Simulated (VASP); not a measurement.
# AgI (Fm-3m): band edges, masses and strain

Wanted: where the band edges of AgI lie, how heavy the carriers are and how strain moves the gap. The start is a computed cell from the Materials Project.

Calculated with VASP 6.6.1; LDA; plane waves and PAW (Ag, I), in the first sound run; inputs show where later runs differ.

## Step 1: Starting point

Symmetry: Fm-3m, No. 225, cubic system. The conventional cell has a = 6.169 Å, b = 6.169 Å, c = 6.169 Å, α = 90.00°, β = 90.00°, γ = 90.00°. Nearest to Ag lie 6 I at 3.08 Å. Nearest to I lie 6 Ag at 3.08 Å. Farther neighbours and most contacts between anions are not listed.

## Step 2: Relaxation of the atoms

The cell is kept as given; the atoms are relaxed first, so that no residual force shifts the band edges.

File INCAR:

```
SYSTEM = AgI
PREC = Accurate
ENCUT = 400
EDIFF = 1E-06
NELM = 100
ISMEAR = 0
SIGMA = 0.02
LREAL = .FALSE.
ALGO = Normal
GGA = CA
NBANDS = 15
LASPH = .TRUE.
LORBIT = 11
LWAVE = .FALSE.
LCHARG = .FALSE.
KPAR = 4
IBRION = 2
NSW = 40
ISIF = 2
EDIFFG = -0.005
```

File POSCAR:

```
AgI
1.0
    0.0000000000      3.0845000000      3.0845000000
    3.0845000000      0.0000000000      3.0845000000
    3.0845000000      3.0845000000      0.0000000000
Ag I
1 1
Direct
    0.0000000000      0.0000000000      0.0000000000
    0.5000000000      0.5000000000      0.5000000000
```

File KPOINTS:

```
Automatic mesh
0
Gamma
8 8 8
0 0 0
```

The projector-augmented-wave data sets are Ag and I (LDA family, release 64).

Launch:

```console
$ mpirun -np 4 vasp_std
```

The program printed:

```text
[banner, memory and clock lines left out]
running    4 mpi-ranks, on    1 nodes
 distrk:  each k-point on    1 cores,    4 groups
 distr:  one band on    1 cores,    1 groups

 POSCAR found type information on POSCAR AgI
 POSCAR found :  2 types and       2 ions
 LDA part: xc-table for (Slater(with rela. corr.)+CA(PZ))
 , standard interpolation
 POSCAR, INCAR and KPOINTS ok, starting setup
 FFT: planning ... GRIDC
 FFT: planning ... GRID_SOFT
 FFT: planning ... GRID
 WAVECAR not read
 entering main loop
       N       E                     dE             d eps       ncg     rms          rms(c)
DAV:   1     0.727694762049E+02    0.72769E+02   -0.68228E+03   910   0.822E+02
DAV:   2    -0.359584951453E+01   -0.76365E+02   -0.71414E+02  1038   0.182E+02
DAV:   3    -0.597982820551E+01   -0.23840E+01   -0.23796E+01  1038   0.335E+01
DAV:   4    -0.601274859359E+01   -0.32920E-01   -0.32919E-01  1274   0.382E+00
DAV:   5    -0.601286972728E+01   -0.12113E-03   -0.12113E-03  1143   0.182E-01    0.501E+00
DAV:   6    -0.591758548508E+01    0.95284E-01   -0.26774E-01   954   0.730E+00    0.367E+00
DAV:   7    -0.591413042222E+01    0.34551E-02   -0.31035E-02   954   0.117E+00    0.154E+00
DAV:   8    -0.591269483885E+01    0.14356E-02   -0.19621E-03  1073   0.430E-01    0.273E-01
DAV:   9    -0.591260017639E+01    0.94662E-04   -0.21096E-04  1059   0.188E-01    0.408E-02
DAV:  10    -0.591260261599E+01   -0.24396E-05   -0.14844E-05  1031   0.402E-02    0.163E-02
DAV:  11    -0.591260391405E+01   -0.12981E-05   -0.32257E-06  1101   0.105E-02    0.654E-03
DAV:  12    -0.591260375398E+01    0.16008E-06   -0.35930E-07   575   0.446E-03
   1 F= -.59126038E+01 E0= -.59126038E+01  d E =-.591260E+01
 curvature:   0.00 expect dE= 0.000E+00 dE for cont linesearch  0.000E+00
 trial: gam= 0.00000 g(F)=  0.278E-60 g(S)=  0.000E+00 ort = 0.000E+00 (trialstep = 0.100E+01)
 search vector abs. value=  0.100E-09
 reached required accuracy - stopping structural energy minimisation
```

It took 2.6 s on 4 MPI ranks of Intel Xeon 6975P-C (Granite Rapids), shared host; peak memory 0.55 GiB.

The logs omit lines about the potential files and the build; timing stands in the text.

OUTCAR, selected parts (step 2):

```text
ion  position               nearest neighbor table
   1  0.000  0.000  0.000-   2 3.08   2 3.08   2 3.08   2 3.08   2 3.08   2 3.08
   2  0.500  0.500  0.500-   1 3.08   1 3.08   1 3.08   1 3.08   1 3.08   1 3.08

  LATTYP: Found a face centered cubic cell.
 ALAT       =     6.1690000000

 Subroutine GETGRP returns: Found 48 space group operations
 (whereof 48 operations were pure point group operations)

The static configuration has the point symmetry O_h .

 Found     29 irreducible k-points:

   k-points           NKPTS =     29   k-points in BZ     NKDIM =     29   number of bands    NBANDS=     15

   dimension x,y,z NGX =    28 NGY =   28 NGZ =   28
   dimension x,y,z NGXF=    56 NGYF=   56 NGZF=   56

   ENCUT  =  400.0 eV  29.40 Ry    5.42 a.u.   7.11  7.11  7.11*2*pi/ulx,y,z

   NELECT =      18.0000    total number of electrons

 k-points in reciprocal lattice and weights: Automatic mesh
   0.00000000  0.00000000  0.00000000       0.002
   0.12500000  0.00000000  0.00000000       0.016
   0.25000000  0.00000000  0.00000000       0.016
   0.37500000  0.00000000  0.00000000       0.016
   0.50000000  0.00000000  0.00000000       0.008
   0.12500000  0.12500000  0.00000000       0.012
   0.25000000  0.12500000  0.00000000       0.047
   0.37500000  0.12500000  0.00000000       0.047
   0.50000000  0.12500000  0.00000000       0.047
[...]
-0.37500000  0.50000000  0.12500000       0.023
  -0.25000000  0.50000000  0.25000000       0.012

 average (electrostatic) potential at core
       1 -73.6254       2 -91.9215

 E-fermi :   4.4831

 k-point     1 :       0.0000    0.0000    0.0000
  band No.  band energies     occupation
    ...
      5       1.2004      2.00000
      6       1.2004      2.00000
      7       3.0456      2.00000
      8       3.0456      2.00000
      9       3.0456      2.00000
     10       5.0698      0.00000
     11      12.4442      0.00000
     12      12.4442      0.00000
     13      12.4442      0.00000
     14      13.4723      0.00000
    ...

 k-point     2 :       0.1250    0.0000    0.0000
  band No.  band energies     occupation
    ...
      5       1.2253      2.00000
      6       1.2253      2.00000
      7       2.3240      2.00000
      8       3.2724      2.00000
      9       3.2724      2.00000
     10       5.9631      0.00000
     11      11.3094      0.00000
     12      12.0257      0.00000
     13      12.0257      0.00000
     14      13.1108      0.00000
    ...

 k-point     3 :       0.2500    0.0000    0.0000
  band No.  band energies     occupation
    ...
      5       1.2961      2.00000
      6       1.2961      2.00000
      7       1.7720      2.00000
      8       3.7344      2.00000
      9       3.7344      2.00000
     10       7.1614      0.00000
     11      10.2431      0.00000
     12      10.8383      0.00000
     13      10.8383      0.00000
     14      13.1411      0.00000
    ...

  Total       -1.9518423     -1.9518423     -1.9518423      0.0000000      0.0000000     -0.0000000
  in kB      -53.2808311    -53.2808311    -53.2808311      0.0000000      0.0000000     -0.0000000
  external PRESSURE =     -53.2808311 kB  Pullay stress =       0.0000000 kB

  energy-cutoff  :      400.00
  volume of cell :       58.69
      direct lattice vectors                 reciprocal lattice vectors
     0.000000000  3.084500000  3.084500000    -0.162100827  0.162100827  0.162100827
     3.084500000  0.000000000  3.084500000     0.162100827 -0.162100827  0.162100827
     3.084500000  3.084500000  0.000000000     0.162100827  0.162100827 -0.162100827

 POSITION                                       TOTAL-FORCE (eV/Angst)
 -----------------------------------------------------------------------------------
      0.00000      0.00000      0.00000        -0.000000      0.000000     -0.000000
      3.08450      3.08450      3.08450         0.000000      0.000000      0.000000
 -----------------------------------------------------------------------------------
    total drift:                                0.000000      0.000000      0.000000

  FREE ENERGIE OF THE ION-ELECTRON SYSTEM (eV)
  ---------------------------------------------------
  free  energy   TOTEN  =        -5.9126037540 eV

  energy  without entropy=       -5.9126037540  energy(sigma->0) =       -5.91260375

 reached required accuracy - stopping structural energy minimisation

 total charge
# of ion       s       p       d       tot
------------------------------------------
    1        0.258   0.153   9.300   9.712
    2        1.517   2.711   0.024   4.253
--------------------------------------------------
tot          1.776   2.865   9.324  13.965

[... 3 further parts left out ...]
```

CONTCAR:

```
AgI
   1.00000000000000
     0.0000000000000000    3.0844999999999998    3.0844999999999998
     3.0844999999999998    0.0000000000000000    3.0844999999999998
     3.0844999999999998    3.0844999999999998    0.0000000000000000
  Ag              I
     1     1
Direct
     0.0000000000000000    0.0000000000000000    0.0000000000000000
     0.5000000000000000    0.5000000000000000    0.5000000000000000
```

The gap is read on the k-mesh alone, so it is an upper bound where the band edges lie off the mesh. The run keeps the 48 symmetry operations of its start, so it cannot find a distortion of lower symmetry.

The forces vanish from the start, and no atom moves.

Numbers from this step:

```yaml
scf_cycles: 12
electrons: 18
bands: 15
irreducible_k_points: 29
symmetry_operations: 48
free_energy_toten: -5.913 eV
fermi_energy: 4.483 eV
pressure: -5.328 GPa
metallic: no
valence_top_at_k: 0.5, 0, 0
conduction_bottom_at_k: 0.5, 0.5, 0
least_direct_gap_at_k: 0, 0, 0
gap_on_the_k_mesh: 0.5389 eV
least_direct_gap_on_the_k_mesh: 2.024 eV
```

## Step 3: Bands on a dense mesh

A dense even mesh and a path are solved together, since either alone can miss a band edge.

Changes to INCAR since step 2:

```diff
@@ -10,3 +10,3 @@
 GGA = CA
-NBANDS = 15
+NBANDS = 21
 LASPH = .TRUE.
@@ -16,5 +16,2 @@
 KPAR = 4
-IBRION = 2
-NSW = 40
 ISIF = 2
-EDIFFG = -0.005
```

POSCAR is that of step 2.

File KPOINTS:

```
Automatic mesh
0
Gamma
12 12 12
0 0 0
```

File KPOINTS_OPT:

```
Line mode
24
Line-mode
Reciprocal
  0.00000000   0.00000000   0.00000000 GAMMA
  0.50000000   0.00000000   0.50000000 X

  0.50000000   0.00000000   0.50000000 X
  0.50000000   0.25000000   0.75000000 W

  0.50000000   0.25000000   0.75000000 W
  0.37500000   0.37500000   0.75000000 K

  0.37500000   0.37500000   0.75000000 K
  0.00000000   0.00000000   0.00000000 GAMMA

  0.00000000   0.00000000   0.00000000 GAMMA
  0.50000000   0.50000000   0.50000000 L

  0.50000000   0.50000000   0.50000000 L
  0.62500000   0.25000000   0.62500000 U

  0.62500000   0.25000000   0.62500000 U
  0.50000000   0.25000000   0.75000000 W

  0.50000000   0.25000000   0.75000000 W
  0.50000000   0.50000000   0.50000000 L

  0.50000000   0.50000000   0.50000000 L
  0.37500000   0.37500000   0.75000000 K

  0.62500000   0.25000000   0.62500000 U
  0.50000000   0.00000000   0.50000000 X
```

Launch:

```console
$ mpirun -np 4 vasp_std
```

The program printed:

```text
[... set-up lines as in an earlier step ...]
 entering main loop
       N       E                     dE             d eps       ncg     rms          rms(c)
DAV:   1     0.807491517223E+02    0.80749E+02   -0.65086E+03  3144   0.590E+02
DAV:   2    -0.288383119470E+01   -0.83633E+02   -0.77073E+02  3493   0.152E+02
DAV:   3    -0.597365302120E+01   -0.30898E+01   -0.30732E+01  3647   0.291E+01
DAV:   4    -0.601240383665E+01   -0.38751E-01   -0.38746E-01  3697   0.333E+00
DAV:   5    -0.601308880194E+01   -0.68497E-03   -0.68496E-03  3779   0.383E-01    0.499E+00
DAV:   6    -0.591857444630E+01    0.94514E-01   -0.16087E-01  3399   0.524E+00    0.357E+00
DAV:   7    -0.591446590998E+01    0.41085E-02   -0.19859E-02  3624   0.695E-01    0.159E+00
DAV:   8    -0.591294223058E+01    0.15237E-02   -0.16707E-03  3464   0.283E-01    0.187E-01
DAV:   9    -0.591289292542E+01    0.49305E-04   -0.83258E-05  4204   0.103E-01    0.414E-02
DAV:  10    -0.591289434114E+01   -0.14157E-05   -0.11097E-05  3439   0.268E-02    0.105E-02
DAV:  11    -0.591289465224E+01   -0.31111E-06   -0.15063E-06  3411   0.699E-03
   1 F= -.59128947E+01 E0= -.59128947E+01  d E =-.360475E-19
 Start KPOINTS_OPT (optional k-point list driver)
k-point batch [1-72\240]
       N       E                     dE             ncg
DAV:   1     0.649848711132E+04   -0.25441E+05     3152
DAV:   2     0.718683565237E+03   -0.57798E+04     3445
DAV:   3     0.522248262054E+03   -0.19644E+03     3700
DAV:   4     0.519731110366E+03   -0.25172E+01     3721
DAV:   5     0.519688002181E+03   -0.43108E-01     4020
DAV:   6     0.519686723467E+03   -0.12787E-02     3573
DAV:   7     0.519686682305E+03   -0.41162E-04     3822
DAV:   8     0.519686681142E+03   -0.11630E-05     2434
DAV:   9     0.519686680971E+03   -0.17099E-06     2497
[...]
k-point batch [217-240\240]
       N       E                     dE             ncg
DAV:   1     0.253229265835E+05   -0.10643E+05     1064
DAV:   2     0.234950570647E+05   -0.18279E+04     1136
DAV:   3     0.234325379571E+05   -0.62519E+02     1260
DAV:   4     0.234317238583E+05   -0.81410E+00     1269
DAV:   5     0.234317125818E+05   -0.11277E-01     1331
DAV:   6     0.234317122551E+05   -0.32666E-03     1240
DAV:   7     0.234317122445E+05   -0.10639E-04     1223
DAV:   8     0.234317122441E+05   -0.32504E-06      862
```

Elapsed: 15 s, on 4 MPI ranks; peak memory 0.81 GiB; 59 s of CPU time.

OUTCAR, selected parts (step 3):

```text
The static configuration has the point symmetry O_h .

 Found     72 irreducible k-points:

   k-points           NKPTS =     72   k-points in BZ     NKDIM =     72   number of bands    NBANDS=     21

   NELECT =      18.0000    total number of electrons

 E-fermi :   4.4368

 k-point     1 :       0.0000    0.0000    0.0000
  band No.  band energies     occupation
    ...
      5       1.2006      2.00000
      6       1.2006      2.00000
      7       3.0449      2.00000
      8       3.0449      2.00000
      9       3.0449      2.00000
     10       5.0697      0.00000
     11      12.4440      0.00000
     12      12.4440      0.00000
     13      12.4440      0.00000
     14      13.4723      0.00000
    ...

 k-point     2 :       0.0833    0.0000    0.0000
  band No.  band energies     occupation
    ...
      5       1.2104      2.00000
      6       1.2104      2.00000
      7       2.6439      2.00000
      8       3.1528      2.00000
      9       3.1528      2.00000
     10       5.5417      0.00000
     11      11.7614      0.00000
     12      12.3108      0.00000
     13      12.3108      0.00000
     14      13.1550      0.00000
    ...

  Total       -1.9497106     -1.9497106     -1.9497106      0.0000000      0.0000000      0.0000000
  in kB      -53.2226394    -53.2226394    -53.2226394      0.0000000      0.0000000      0.0000000
  external PRESSURE =     -53.2226394 kB  Pullay stress =       0.0000000 kB

 POSITION                                       TOTAL-FORCE (eV/Angst)
 -----------------------------------------------------------------------------------
      0.00000      0.00000      0.00000        -0.000000      0.000000     -0.000000
      3.08450      3.08450      3.08450         0.000000     -0.000000      0.000000
 -----------------------------------------------------------------------------------
    total drift:                                0.000000      0.000000      0.000000

  FREE ENERGIE OF THE ION-ELECTRON SYSTEM (eV)
  ---------------------------------------------------
  free  energy   TOTEN  =        -5.9128946522 eV

  energy  without entropy=       -5.9128946522  energy(sigma->0) =       -5.91289465

 total charge
# of ion       s       p       d       tot
------------------------------------------
    1        0.258   0.153   9.300   9.712
    2        1.518   2.711   0.024   4.253
--------------------------------------------------
tot          1.776   2.865   9.324  13.965

[... 6 parts as in an earlier step ...]

[... 6 further parts left out ...]
```

This step gave:

| Quantity | Value |
| --- | --- |
| SCF cycles | 11 |
| bands | 21 |
| irreducible k-points | 72 |
| Fermi energy | 4.437 eV |
| pressure | -5.322 GPa |
| least gap on mesh and path | 0.5393 eV |
| least direct gap on mesh and path | 2.025 eV |
| valence top at k | 0.5, 0.5, 0.5 |

Electronic bands along the path, in eV, zero at the valence-band top; v1 is the highest filled band, c1 the lowest empty one:

```tsv
point	v4	v3	v2	v1	c1	c2	c3	c4
Γ	-3.12	-1.27	-1.27	-1.27	0.75	8.13	8.13	8.13
0.52 of the way	-3.10	-1.86	-1.65	-1.65	2.55	5.93	6.19	8.07
X	-2.84	-2.69	-2.33	-2.33	0.54	5.56	9.01	9.63
0.48 of the way	-2.77	-2.74	-2.36	-2.03	1.45	5.87	7.84	8.31
W	-2.78	-2.51	-2.51	-1.93	2.94	5.80	6.89	6.89
0.48 of the way	-2.86	-2.57	-2.40	-1.63	2.48	5.98	6.85	7.49
K	-2.87	-2.58	-2.38	-1.25	1.96	5.94	7.71	7.82
0.48 of the way	-2.96	-2.36	-1.69	-0.09	3.86	4.87	6.00	6.35
Γ	-3.12	-1.27	-1.27	-1.27	0.75	8.13	8.13	8.13
0.48 of the way	-3.03	-2.53	-0.63	-0.63	2.76	5.99	6.62	6.62
L	-2.92	-2.59	0.00	0.00	3.25	5.27	5.27	5.66
0.52 of the way	-2.91	-2.61	-1.24	-0.49	3.20	4.84	6.20	7.26
U	-2.87	-2.58	-2.38	-1.25	1.96	5.94	7.71	7.82
0.48 of the way	-2.86	-2.57	-2.39	-1.59	2.41	5.98	6.91	7.54
W	-2.78	-2.51	-2.51	-1.93	2.94	5.80	6.89	6.89
0.48 of the way	-2.91	-2.61	-1.42	-0.79	3.38	4.63	6.62	7.22
L	-2.92	-2.59	0.00	0.00	3.25	5.27	5.27	5.66
0.52 of the way	-2.91	-2.61	-1.24	-0.49	3.20	4.84	6.20	7.26
K	-2.87	-2.58	-2.38	-1.25	1.96	5.94	7.71	7.82
jump to U	-2.87	-2.58	-2.38	-1.25	1.96	5.94	7.71	7.82
0.52 of the way	-2.85	-2.78	-2.36	-1.96	0.98	5.70	8.65	8.99
X	-2.84	-2.69	-2.33	-2.33	0.54	5.56	9.01	9.63
```

Of the projections kept (Ag, I), the largest for each band there; the rest of the weight can lie on other orbitals:

```tsv
point	v4	v3	v2	v1	c1	c2	c3	c4
Γ	Ag 1.00	I 0.96	I 0.96	I 0.96	Ag 0.64	I 0.63	I 0.63	I 0.63
X	Ag 1.00	Ag 0.97	I 0.92	I 0.92	Ag 0.87	Ag 0.57	I 0.78	Ag 0.59
W	Ag 0.97	Ag 0.75	Ag 0.75	Ag 0.77	Ag 0.57	Ag 0.70	I 0.77	I 0.77
K	Ag 1.00	Ag 0.87	Ag 0.85	I 0.53	Ag 0.71	I 0.64	Ag 0.56	I 0.81
Γ	Ag 1.00	I 0.96	I 0.96	I 0.96	Ag 0.64	I 0.63	I 0.63	I 0.63
L	Ag 1.00	Ag 0.94	I 0.57	I 0.57	Ag 0.51	Ag 0.67	Ag 0.67	Ag 0.61
```

At this level the gap is 0.54 eV. At -5.3 GPa the cell is away from the equilibrium volume of this level: left free, it would shrink.

(Continued in part 2 of 6.)

[Lines on the potential files, build, host, timing and source positions are cut from VASP's logs without a mark.]

[Logs are printed without paths, hosts, clocks, repeated set-up lines and the standing remarks that a program may print on its own settings, such as how far it seeks lower states.]

[Hosts, paths, dates, database ids (printed as entryN), source tags and the programs' standing remarks are cut or masked in the printed files.]

[In band tables of VASP the shares of atoms and orbitals are scaled to a sum of 1 inside the atoms' spheres.]

[Gaps and slopes under strain along one axis are those of the sampled path and mesh points; where strain splits equal valleys, another of them can be the edge.]
